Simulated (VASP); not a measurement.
# YHSe (P-6m2) in VASP: a series of runs

Runs on YHSe. Level: r2SCAN. Tasks: single point.

All numbers are computed with VASP 6.6.1; they aren't measurements. Logs are shortened: lines on timing, memory, paths and dates and some standing lists are left out, and cuts for length are marked.

### 1 The cell of the first run

It takes space group P-6m2 (No. 187, hexagonal). Conventional cell: a = 3.751 Å, b = 3.751 Å, c = 3.828 Å, α = 90.00°, β = 90.00°, γ = 120.00°. Y (site symmetry -6m2) has 3 H at 2.17 Å and 6 Se at 2.89 Å within 2.9 Å. H (site symmetry -6m2) has 3 Y at 2.17 Å and 6 Se at 2.89 Å within 2.9 Å. Se (site symmetry -6m2) has 6 H at 2.89 Å and 6 Y at 2.89 Å and 8 Se at 3.75 to 3.83 Å within 3.9 Å.

### 2 Single point, r2SCAN

The input, POSCAR:

```
YHSe
1.0
    3.7512638062      0.0000000000      0.0000000000
   -1.8756319031      3.2486897524      0.0000000000
    0.0000000000      0.0000000000      3.8279659216
Y H Se
1 1 1
Direct
    0.0000000000      0.0000000000      0.0000000000
    0.3333333333      0.6666666667      0.0000000000
    0.6666666667      0.3333333333      0.5000000000
```

The input, INCAR.step1:

```
ALGO = Normal ; EDIFF = 1E-4
ENCUT = 520 ; GGA = PE
ISMEAR = 0 ; LASPH = True
LCHARG = False ; LREAL = False
LWAVE = True ; NBANDS = 16
NELM = 80 ; PREC = Accurate
SIGMA = 0.01
```

The input, INCAR.step2:

```
ALGO = Normal ; EDIFF = 1E-7
ENCUT = 520 ; ISIF = 2
ISMEAR = 0 ; ISTART = 1
LASPH = True ; LCHARG = False
LMIXTAU = True ; LREAL = False
LWAVE = False ; METAGGA = R2SCAN
NBANDS = 16 ; NELM = 80
PREC = Accurate ; SIGMA = 0.01
```

The input, KPOINTS:

```
k-points
0
Gamma
  8 8 6
```

Potentials or basis: VASP PAW PBE potentials, release 64 (Y_sv, H, Se).

Started as:

```sh
> cat potpaw_PBE.64/Y_sv/POTCAR potpaw_PBE.64/H/POTCAR potpaw_PBE.64/Se/POTCAR > POTCAR
> cp INCAR.step1 INCAR
> mpirun -np 1 vasp_std > vasp.out
> cp INCAR.step2 INCAR
> mpirun -np 1 vasp_std > vasp.out
```

OUTCAR:

```text
EDIFF = 1E-7
   ENCUT = 520
   ISIF = 2
   ISMEAR = 0
   ISTART = 1
   LASPH = True
   LREAL = False
   METAGGA = R2SCAN
   NELM = 80
   PREC = Accurate

 ion  position               nearest neighbor table
   1  0.000  0.000  0.000-   2 2.17   2 2.17   2 2.17   3 2.89   3 2.89   3 2.89   3 2.89   3 2.89
                             3 2.89
   2  0.333  0.667  0.000-   1 2.17   1 2.17   1 2.17
   3  0.667  0.333  0.500-   1 2.89   1 2.89   1 2.89   1 2.89   1 2.89   1 2.89

  LATTYP: Found a hexagonal cell.
 ALAT       =     3.7512638062
 C/A-ratio  =     1.0204470065

  Lattice vectors:

 A1 = (   3.7512638062,   0.0000000000,   0.0000000000)
 A2 = (  -1.8756319031,   3.2486897524,   0.0000000000)
 A3 = (   0.0000000000,   0.0000000000,   3.8279659216)

Analysis of symmetry for initial positions (statically):
=====================================================================
 Subroutine PRICEL returns:
 Original cell was already a primitive cell.

 Routine SETGRP: Setting up the symmetry group for a
 hexagonal supercell.

 Subroutine GETGRP returns: Found 12 space group operations
 (whereof 12 operations were pure point group operations)
 out of a pool of 24 trial point group operations.

The static configuration has the point symmetry D_3h.

Analysis of symmetry for dynamics (positions and initial velocities):
=====================================================================
 Subroutine PRICEL returns:
 Original cell was already a primitive cell.

 Routine SETGRP: Setting up the symmetry group for a
 hexagonal supercell.

 Subroutine GETGRP returns: Found 12 space group operations
 (whereof 12 operations were pure point group operations)
 out of a pool of 24 trial point group operations.

The dynamic configuration has the point symmetry D_3h.

 Subroutine INISYM returns: Found 12 space group operations
 (whereof 12 operations are pure point group operations),
 and found     1 'primitive' translations

----------------------------------------------------------------------------------------

                                     Primitive cell

  volume of cell :      46.6502

  direct lattice vectors                    reciprocal lattice vectors
     3.751263806  0.000000000  0.000000000     0.266576826  0.153908202  0.000000000
    -1.875631903  3.248689752  0.000000000     0.000000000  0.307816405  0.000000000
     0.000000000  0.000000000  3.827965922     0.000000000  0.000000000  0.261235345

  length of vectors
     3.751263806  3.751263806  3.827965922     0.307816405  0.307816405  0.261235345

  position of ions in fractional coordinates (direct lattice)
     0.000000000  0.000000000  0.000000000
     0.333333333  0.666666667  0.000000000
     0.666666667  0.333333333  0.500000000

  ion indices of the primitive-cell ions
   primitive index   ion index
                 1           1
                 2           2
                 3           3

----------------------------------------------------------------------------------------

 KPOINTS: k-points

Automatic generation of k-mesh.
 Grid dimensions read from file:
 generate k-points for:    8    8    6

 Generating k-lattice:

  Cartesian coordinates                     Fractional coordinates (reciprocal lattice)
     0.033322103  0.019238525  0.000000000     0.125000000  0.000000000  0.000000000
     0.000000000  0.038477051  0.000000000     0.000000000  0.125000000  0.000000000
     0.000000000  0.000000000  0.043539224     0.000000000  0.000000000  0.166666667

  Length of vectors
     0.038477051  0.038477051  0.043539224

  Shift w.r.t. Gamma in fractional coordinates (k-lattice)
     0.000000000  0.000000000  0.000000000

 Subroutine IBZKPT returns following result:
 ===========================================

 Found     40 irreducible k-points:

 Following reciprocal coordinates:
            Coordinates               Weight
  0.000000  0.000000  0.000000      1.000000
  0.125000 -0.000000  0.000000      6.000000
  0.250000 -0.000000  0.000000      6.000000
  0.375000  0.000000  0.000000      6.000000
  0.500000 -0.000000  0.000000      3.000000
  0.125000  0.125000  0.000000      6.000000
[... 16 lines left out ...]
  0.250000 -0.000000  0.333333     12.000000
  0.375000  0.000000  0.333333     12.000000
 [... further k-points ...]
   k-points           NKPTS =     40   k-points in BZ     NKDIM =     40   number of bands    NBANDS=     16
   number of dos      NEDOS =    301   number of ions     NIONS =      3
   total plane-waves  NPLWV =  21952
   dimension x,y,z NGX =    28 NGY =   28 NGZ =   28
   dimension x,y,z NGXF=    56 NGYF=   56 NGZF=   56
   ions per type =               1   1   1
   NGX,Y,Z   is equivalent  to a cutoff of  12.41, 12.41, 12.16 a.u.
   NGXF,Y,Z  is equivalent  to a cutoff of  24.82, 24.82, 24.32 a.u.
 SYSTEM =  unknown system
   PREC   = accura    normal or accurate (medium, high low for compatibility)
   ISTART =      1    job   : 0-new  1-cont  2-samecut
   ICHARG =      0    charge: 1-file 2-atom 10-const
   ISPIN  =      1    spin polarized calculation?
   LNONCOLLINEAR =      F non collinear calculations
   LSORBIT =      F    spin-orbit coupling
   LASPH  =      T    aspherical Exc in radial PAW
   ENCUT  =  520.0 eV  38.22 Ry    6.18 a.u.   6.97  6.97  7.12*2*pi/ulx,y,z
   NELM   =     80;   NELMIN=  2; NELMDL=  0     # of ELM steps
   EDIFF  = 0.1E-06   stopping-criterion for ELM
   LREAL  =      F    real-space projection
   EDIFFG = 0.1E-05   stopping-criterion for IOM
   NSW    =      0    number of steps for IOM
   IBRION =     -1    ionic relax: 0-MD 1-quasi-New 2-CG
   NFREE  =      0    steps in history (QN), initial steepest desc. (CG)
   ISIF   =      2    stress and relaxation
   ISYM   =      2    0-nonsym 1-usesym 2-fastsym
   POTIM  = 0.5000    time-step for ionic-motion
   TEBEG  =    0.0;   TEEND  =   0.0 temperature during run
   PSTRESS=    0.0 pullay stress
   NELECT =      18.0000    total number of electrons
   NUPDOWN=      -1.0000    fix difference up-down
   EMIN   =  10.00;   EMAX   =-10.00  energy-range for DOS
   EFERMI =   0.00;   METHOD = LEGACY
   ISMEAR =     0;   SIGMA  =   0.01  broadening in eV -4-tet -1-fermi 0-gaus
   EFERMI_NEDOS =   21; number of points for ismear=-14 and -15
   IALGO  =     38    algorithm
   IMIX   =      4    mixing-type and parameters
     AMIX     =   0.40;   BMIX     =  1.00
     AMIX_MAG =   1.60;   BMIX_MAG =  1.00
  volume/ion in A,a.u.               =      15.55       104.94
  Fermi-wavevector in a.u.,A,eV,Ry     =   1.191830  2.252232 19.326519  1.420459
  Thomas-Fermi vector in A             =   2.327883
   LORBIT       =      0    0 simple, 1 ext, 2 COOP (PROOUT), +10 PAW based schemes
   METAGGA = R2SCAN    functional components
   LHFCALC =     F    Hartree Fock is set to
   AEXX    =    0.0000 exact exchange contribution
   IVDW    =     0    specifies the selected vdW correction
   LEPSILON=     F    determine dielectric tensor
   LRPA    =     F    only Hartree local field effects (RPA)
 non-spin polarized calculation
 Gauss-broadening in eV      SIGMA  =   0.01
  energy-cutoff  :      520.00
  volume of cell :       46.65
 maximum number of plane-waves:      1270
 NGX is ok and might be reduce to    28
   NGX = 13   NGY = 13   NGZ = 15

 number of electron      18.0000000 magnetization

 Free energy of the ion-electron system (eV)
  ---------------------------------------------------
  ext. energy  EPLUGINS =         0.00000000
  ---------------------------------------------------
  free energy    TOTEN  =       -42.98770982 eV

  energy without entropy =      -42.98770982  energy(sigma->0) =      -42.98770982

 E-fermi :   4.3698     XC(G=0): -11.0832

 val. band max:        4.2125583963   @ k =   0.0000   0.0000   0.5000
 cond. band min:       6.2829422646   @ k =   0.0000   0.0000   0.0000
 fundamental gap:      2.0703838684
 Fermi energy:         4.3698084742

 k-point     1 :       0.0000    0.0000    0.0000
  band No.  band energies     occupation
      1     -38.9754      2.00000
      2     -18.3286      2.00000
      3     -18.2004      2.00000
      4     -18.2004      2.00000
      5      -9.6058      2.00000
      6       0.5588      2.00000
[... 8 lines left out ...]
     15      12.5417      0.00000
     16      14.2489      0.00000

 k-point     2 :       0.1250   -0.0000    0.0000
  band No.  band energies     occupation
      1     -38.9707      2.00000
      2     -18.3198      2.00000
      3     -18.2686      2.00000
      4     -18.2128      2.00000
      5      -9.4507      2.00000
      6       0.3362      2.00000
[... 8 lines left out ...]
     15      12.9347      0.00000
     16      14.5039      0.00000

 k-point     3 :       0.2500   -0.0000    0.0000
  band No.  band energies     occupation
      1     -38.9593      2.00000
      2     -18.4273      2.00000
      3     -18.2986      2.00000
      4     -18.2424      2.00000
      5      -9.0651      2.00000
      6      -0.3747      2.00000
[... 8 lines left out ...]
     15      13.0532      0.00000
     16      14.9720      0.00000

 k-point     4 :       0.3750    0.0000    0.0000
  band No.  band energies     occupation
      1     -38.9479      2.00000
      2     -18.5783      2.00000
      3     -18.2772      2.00000
      4     -18.2717      2.00000
      5      -8.6567      2.00000
      6      -1.0719      2.00000
[... 8 lines left out ...]
     15      12.5128      0.00000
     16      15.3263      0.00000

 k-point     5 :       0.5000   -0.0000    0.0000
  band No.  band energies     occupation
      1     -38.9432      2.00000
      2     -18.6388      2.00000
      3     -18.2838      2.00000
      4     -18.2683      2.00000
      5      -8.4783      2.00000
      6      -1.3440      2.00000
[... 8 lines left out ...]
     15      11.6022      0.00000
     16      16.1490      0.00000

 k-point     6 :       0.1250    0.1250    0.0000
  band No.  band energies     occupation
      1     -38.9626      2.00000
      2     -18.3740      2.00000
      3     -18.3048      2.00000
      4     -18.2417      2.00000
      5      -9.1801      2.00000
      6      -0.1298      2.00000
[... 8 lines left out ...]
     15      13.2982      0.00000
     16      14.5852      0.00000
[... 267 lines left out ...]
 k-point    21 :       0.0000    0.0000    0.3333
  band No.  band energies     occupation
      1     -38.9660      2.00000
      2     -18.5500      2.00000
      3     -18.1845      2.00000
      4     -18.1845      2.00000
      5      -8.8648      2.00000
      6      -1.7660      2.00000
[... 8 lines left out ...]
     15      12.5117      0.00000
     16      16.1551      0.00000

 k-point    22 :       0.1250   -0.0000    0.3333
  band No.  band energies     occupation
      1     -38.9615      2.00000
      2     -18.5325      2.00000
      3     -18.2447      2.00000
      4     -18.1960      2.00000
      5      -8.8091      2.00000
      6      -1.5334      2.00000
[... 8 lines left out ...]
     15      13.3328      0.00000
     16      14.5558      0.00000

 k-point    23 :       0.2500   -0.0000    0.3333
  band No.  band energies     occupation
      1     -38.9505      2.00000
      2     -18.4911      2.00000
      3     -18.3849      2.00000
      4     -18.2237      2.00000
      5      -8.6759      2.00000
      6      -0.9538      2.00000
[... 8 lines left out ...]
     15      12.8597      0.00000
     16      15.0146      0.00000

 k-point    24 :       0.3750    0.0000    0.3333
  band No.  band energies     occupation
      1     -38.9394      2.00000
      2     -18.5279      2.00000
      3     -18.4413      2.00000
      4     -18.2512      2.00000
      5      -8.5424      2.00000
      6      -0.5259      2.00000
[... 8 lines left out ...]
     15      12.5215      0.00000
     16      14.5812      0.00000

 [... further k-points ...]

------------------------ aborting loop because EDIFF is reached ----------------------------------------

  FORCE on cell =-STRESS in cart. coord.  units (eV):
  Direction    XX          YY          ZZ          XY          YZ          ZX
  --------------------------------------------------------------------------------------
  -------------------------------------------------------------------------------------
  Total        2.0317734      2.0317734      2.0283835      0.0000000     -0.0000000      0.0000000
  in kB       69.7801585     69.7801585     69.6637321      0.0000000     -0.0000000      0.0000000
  external PRESSURE =      69.7413497 kB  Pullay stress =       0.0000000 kB

 VOLUME and BASIS-vectors are now :
 -----------------------------------------------------------------------------
  energy-cutoff  :      520.00
  volume of cell :       46.65
      direct lattice vectors                 reciprocal lattice vectors
     3.751263806  0.000000000  0.000000000     0.266576826  0.153908202  0.000000000
    -1.875631903  3.248689752  0.000000000     0.000000000  0.307816405  0.000000000
     0.000000000  0.000000000  3.827965922     0.000000000  0.000000000  0.261235345

 POSITION                                       TOTAL-FORCE (eV/Angst)
 -----------------------------------------------------------------------------------
      0.00000      0.00000      0.00000        -0.000000      0.000000      0.000000
     -0.00000      2.16579      0.00000         0.000000     -0.000000      0.000000
      1.87563      1.08290      1.91398         0.000000      0.000000      0.000000
 -----------------------------------------------------------------------------------
    total drift:                               -0.000000      0.000000      0.000000

  FREE ENERGIE OF THE ION-ELECTRON SYSTEM (eV)
  ---------------------------------------------------
  free  energy   TOTEN  =       -42.9877098199 eV

  energy  without entropy=      -42.9877098199  energy(sigma->0) =      -42.98770982
```

It took 64 s on 1 thread of Intel Xeon 6975P-C (Granite Rapids), shared host; peak memory 0.19 GiB.

Results:

- Free energy: -42.9877 eV
- Pressure: 7.0 GPa
- Band gap on the k mesh: 2.07 eV (least direct gap 2.34 eV)

Levels at points of the mesh, in eV from the valence-band top:
| k point | band 5 | band 6 | band 7 | band 8 | band 9 | band 10 | band 11 | band 12 | band 13 | band 14 |
| --- | --- | --- | --- | --- | --- | --- | --- | --- | --- | --- |
| (0.00, 0.00, 0.00) | -13.82 | -3.65 | -1.66 | -1.52 | -1.52 | 2.07 | 4.57 | 4.57 | 4.79 | 4.79 |
| (0.50, 0.00, 0.00) | -12.69 | -5.56 | -2.47 | -2.19 | -1.42 | 3.38 | 4.04 | 5.30 | 5.32 | 5.70 |
| (0.00, 0.00, 0.50) | -12.79 | -6.58 | -1.11 | -1.11 | 0.00 | 2.34 | 2.34 | 4.43 | 4.43 | 6.01 |
| (0.50, 0.00, 0.50) | -12.71 | -4.08 | -3.79 | -3.26 | -2.38 | 4.51 | 5.74 | 5.85 | 7.13 | 7.49 |

Caveat: the cell stands under pressure; the PAW data sets were made with another functional, which shifts forces and pressure a little.

### 3 Single point, r2SCAN

This run uses another cell than the first one, of 15.17 Å³/atom.

The input, POSCAR:

```
YHSe
1.0
    3.7202607738      0.0000000000      0.0000000000
   -1.8601303869      3.2218403388      0.0000000000
    0.0000000000      0.0000000000      3.7960738304
Y H Se
1 1 1
Direct
    0.0000000000      0.0000000000      0.0000000000
    0.3333333333      0.6666666667      0.0000000000
    0.6666666667      0.3333333333      0.5000000000
```

The input, INCAR.step1:

```
SYSTEM = YHSe
PREC = Accurate ; ENCUT = 520
ISMEAR = 0 ; SIGMA = 0.01
LREAL = .False. ; LASPH = .True.
NELM = 100 ; NBANDS = 16
GGA = PE ; ALGO = Normal
EDIFF = 1E-4 ; LWAVE = .True.
LCHARG = .False.
```

The input, INCAR.step2:

```
SYSTEM = YHSe
PREC = Accurate ; ENCUT = 520
EDIFF = 1E-7 ; ISMEAR = 0
SIGMA = 0.01 ; LREAL = .False.
LASPH = .True. ; NELM = 100
ALGO = Normal ; ISIF = 2
LWAVE = .False. ; LCHARG = .True.
METAGGA = R2SCAN ; LMIXTAU = .True.
LELF = .True. ; LVHAR = .True.
NBANDS = 16 ; ISTART = 1
```

The input, KPOINTS:

```
Automatic mesh
0
Gamma
  8 8 6
  0 0 0
```

Potentials or basis: VASP PAW PBE potentials, release 64 (Y_sv, H, Se).

Started as:

```sh
> cat potpaw_PBE.64/Y_sv/POTCAR potpaw_PBE.64/H/POTCAR potpaw_PBE.64/Se/POTCAR > POTCAR
> cp INCAR.step1 INCAR
> mpirun -np 1 vasp_std > vasp.out
> cp INCAR.step2 INCAR
> mpirun -np 1 vasp_std > vasp.out
```

It took 71 s on 1 thread of Intel Xeon 6975P-C (Granite Rapids), shared host; peak memory 0.19 GiB.

The run converged. Its results:

```yaml
Free_energy: -42.9267 eV
Pressure: 10.0 GPa
Band_gap_on_the_k_mesh: 2.07 eV (least direct gap 2.33 eV)
```

Levels at points of the mesh, in eV from the valence-band top:
| k point | band 5 | band 6 | band 7 | band 8 | band 9 | band 10 | band 11 | band 12 | band 13 | band 14 |
| --- | --- | --- | --- | --- | --- | --- | --- | --- | --- | --- |
| (0.00, 0.00, 0.00) | -13.94 | -3.71 | -1.66 | -1.56 | -1.56 | 2.07 | 4.66 | 4.66 | 4.86 | 4.86 |
| (0.50, 0.00, 0.00) | -12.74 | -5.67 | -2.53 | -2.25 | -1.43 | 3.42 | 4.08 | 5.37 | 5.44 | 5.81 |
| (0.00, 0.00, 0.50) | -12.83 | -6.70 | -1.14 | -1.14 | 0.00 | 2.33 | 2.33 | 4.47 | 4.47 | 6.12 |
| (0.50, 0.00, 0.50) | -12.78 | -4.18 | -3.88 | -3.28 | -2.46 | 4.59 | 5.85 | 5.97 | 7.31 | 7.68 |

Caveat: the cell stands under pressure; the PAW data sets were made with another functional, which shifts forces and pressure a little.

### 4 Single point, r2SCAN

This run uses another cell than the first one, of 14.62 Å³/atom.

The input, POSCAR:

```
YHSe
1.0
    3.6744944138      0.0000000000      0.0000000000
   -1.8372472069      3.1822055084      0.0000000000
    0.0000000000      0.0000000000      3.7499513856
Y H Se
1 1 1
Direct
    0.0000000000      0.0000000000      0.0000000000
    0.3333333333      0.6666666667      0.0000000000
    0.6666666667      0.3333333333      0.5000000000
```

The input, INCAR.step1:

```
SYSTEM = YHSe
PREC = Accurate
ENCUT = 520
ISMEAR = 0
SIGMA = 0.01
LREAL = .FALSE.
LASPH = .TRUE.
NELM = 100
NBANDS = 16
GGA = PE
ALGO = Normal
EDIFF = 1E-4
LWAVE = .TRUE.
LCHARG = .FALSE.
```

The input, INCAR.step2:

```
SYSTEM = YHSe
PREC = Accurate
ENCUT = 520
EDIFF = 1E-7
ISMEAR = 0
SIGMA = 0.01
LREAL = .FALSE.
LASPH = .TRUE.
NELM = 100
ALGO = Normal
ISIF = 2
LWAVE = .FALSE.
LCHARG = .FALSE.
METAGGA = R2SCAN
LMIXTAU = .TRUE.
NBANDS = 16
ISTART = 1
```

The input, KPOINTS:

```
regular mesh
0
G
  8 8 6
  0 0 0
```

Started as:

```sh
> cat potpaw_PBE.64/Y_sv/POTCAR potpaw_PBE.64/H/POTCAR potpaw_PBE.64/Se/POTCAR > POTCAR
> cp INCAR.step1 INCAR
> mpirun -np 1 vasp_std > vasp.out
> cp INCAR.step2 INCAR
> mpirun -np 1 vasp_std > vasp.out
```

Run time: 2.4 min. Hardware: 1 thread of Intel Xeon 8481C, shared host; peak memory 0.2 GiB.

The run converged. Its results:

```yaml
Free_energy: -42.7981 eV
Pressure: 15.0 GPa
Band_gap_on_the_k_mesh: 2.06 eV (least direct gap 2.31 eV)
```

Levels at points of the mesh, in eV from the valence-band top:
```tsv
k point	band 5	band 6	band 7	band 8	band 9	band 10	band 11	band 12	band 13	band 14
(0.00, 0.00, 0.00)	-14.12	-3.79	-1.66	-1.62	-1.62	2.06	4.79	4.79	4.97	4.97
(0.50, 0.00, 0.00)	-12.81	-5.83	-2.63	-2.35	-1.45	3.48	4.14	5.48	5.63	5.98
(0.00, 0.00, 0.50)	-12.88	-6.88	-1.17	-1.17	0.00	2.31	2.31	4.52	4.52	6.27
(0.50, 0.00, 0.50)	-12.88	-4.33	-4.00	-3.29	-2.56	4.71	6.03	6.16	7.58	7.97
```

Caveat: the cell stands under pressure; the PAW data sets were made with another functional, which shifts forces and pressure a little. A k mesh can miss the band edges.

(Continued in part 2 of 2.)
